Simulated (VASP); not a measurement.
# InPt3 (Pm-3m) in VASP: further runs, part 2 of 2

VASP 6.6.1. Earlier steps stand in the parts before.

**3. Single point, r2SCAN (15.20 Å³/atom)**

This run uses another cell than the first one, of 15.20 Å³/atom.

Contents of POSCAR:

```
InPt3
1.0
    3.9322956870      0.0000000000      0.0000000000
    0.0000000000      3.9322956870      0.0000000000
    0.0000000000      0.0000000000      3.9322956870
In Pt
1 3
Direct
    0.0000000000      0.0000000000      0.0000000000
    0.5000000000      0.5000000000      0.0000000000
    0.0000000000      0.5000000000      0.5000000000
    0.5000000000      0.0000000000      0.5000000000
```

Contents of INCAR.step1:

```
ALGO     = Normal         # electronic algorithm
EDIFF    = 1E-4           # SCF threshold, eV
ENCUT    = 520            # plane-wave cutoff, eV
GGA      = PE             # functional
ISMEAR   = 0              # smearing method
LASPH    = T              # aspherical terms in the spheres
LCHARG   = F              # write CHGCAR
LREAL    = F              # projectors in reciprocal space
LWAVE    = T              # write WAVECAR
NBANDS   = 30             # bands
NELM     = 100            # most SCF steps
PREC     = Accurate       # precision mode
SIGMA    = 0.1            # smearing width, eV
```

Contents of INCAR.step2:

```
ALGO     = Normal         # electronic algorithm
EDIFF    = 1E-7           # SCF threshold, eV
ENCUT    = 520            # plane-wave cutoff, eV
ISIF     = 2              # what is computed and relaxed
ISMEAR   = 0              # smearing method
ISTART   = 1            
LASPH    = T              # aspherical terms in the spheres
LCHARG   = F              # write CHGCAR
LMIXTAU  = T            
LREAL    = F              # projectors in reciprocal space
LWAVE    = F              # write WAVECAR
METAGGA  = R2SCAN         # meta-GGA
NBANDS   = 30             # bands
NELM     = 100            # most SCF steps
PREC     = Accurate       # precision mode
SIGMA    = 0.1            # smearing width, eV
```

Contents of KPOINTS:

```
k-points
0
Gamma
  10 10 10
```

Potentials or basis: VASP PAW PBE potentials, release 64 (In_d, Pt).

The run is started by

```bash
$ cat potpaw_PBE.64/In_d/POTCAR potpaw_PBE.64/Pt/POTCAR > POTCAR
$ cp INCAR.step1 INCAR
$ mpirun -np 1 vasp_std > vasp.out
$ cp INCAR.step2 INCAR
$ mpirun -np 1 vasp_std > vasp.out
```

OUTCAR:

```text
EDIFF = 1E-7
   ENCUT = 520
   ISIF = 2
   ISMEAR = 0
   ISTART = 1
   LASPH = T
   LREAL = F
   METAGGA = R2SCAN
   NELM = 100
   PREC = Accurate

 ion  position               nearest neighbor table
   1  0.000  0.000  0.000-   2 2.78   3 2.78   4 2.78   3 2.78   4 2.78   2 2.78   3 2.78   3 2.78
                             2 2.78   4 2.78   4 2.78   2 2.78
   2  0.500  0.500  0.000-   1 2.78   3 2.78   4 2.78   3 2.78   4 2.78   1 2.78   4 2.78   4 2.78
                             1 2.78   3 2.78   3 2.78   1 2.78
   3  0.000  0.500  0.500-   1 2.78   2 2.78   4 2.78   1 2.78   2 2.78   1 2.78   4 2.78   1 2.78
[... 997 lines left out ...]
  --------------------------------------------------------------------------------------
  -------------------------------------------------------------------------------------
  Total        6.4743001      6.4743001      6.4743001      0.0000000      0.0000000      0.0000000
  in kB      170.5944543    170.5944543    170.5944543      0.0000000      0.0000000      0.0000000
  external PRESSURE =     170.5944543 kB  Pullay stress =       0.0000000 kB

 VOLUME and BASIS-vectors are now :
 -----------------------------------------------------------------------------
  energy-cutoff  :      520.00
  volume of cell :       60.80
      direct lattice vectors                 reciprocal lattice vectors
     3.932295687  0.000000000  0.000000000     0.254304376  0.000000000  0.000000000
     0.000000000  3.932295687  0.000000000     0.000000000  0.254304376  0.000000000
     0.000000000  0.000000000  3.932295687     0.000000000  0.000000000  0.254304376

 POSITION                                       TOTAL-FORCE (eV/Angst)
 -----------------------------------------------------------------------------------
      0.00000      0.00000      0.00000         0.000000      0.000000      0.000000
      1.96615      1.96615      0.00000         0.000000      0.000000      0.000000
      0.00000      1.96615      1.96615         0.000000      0.000000      0.000000
      1.96615      0.00000      1.96615         0.000000      0.000000      0.000000
 -----------------------------------------------------------------------------------
    total drift:                                0.000000      0.000000     -0.000000

  FREE ENERGIE OF THE ION-ELECTRON SYSTEM (eV)
  ---------------------------------------------------
  free  energy   TOTEN  =      -178.5998194024 eV

  energy  without entropy=     -178.5879157677  energy(sigma->0) =     -178.59386759
```

Run time: 3.5 min. Hardware: 1 thread of Intel Xeon 6975P-C (Granite Rapids), shared host; peak memory 0.23 GiB.

Results:

| Quantity | Value |
| --- | --- |
| Free energy | -178.5998 eV |
| Pressure | 17.1 GPa |
| Band gap on the k mesh | zero (an odd number of electrons rules out a gap without spin polarisation) |

Caveat: the cell stands under pressure; the PAW data sets were made with another functional, which shifts forces and pressure a little; spin-orbit coupling is left out, which moves the levels of the heavy elements.
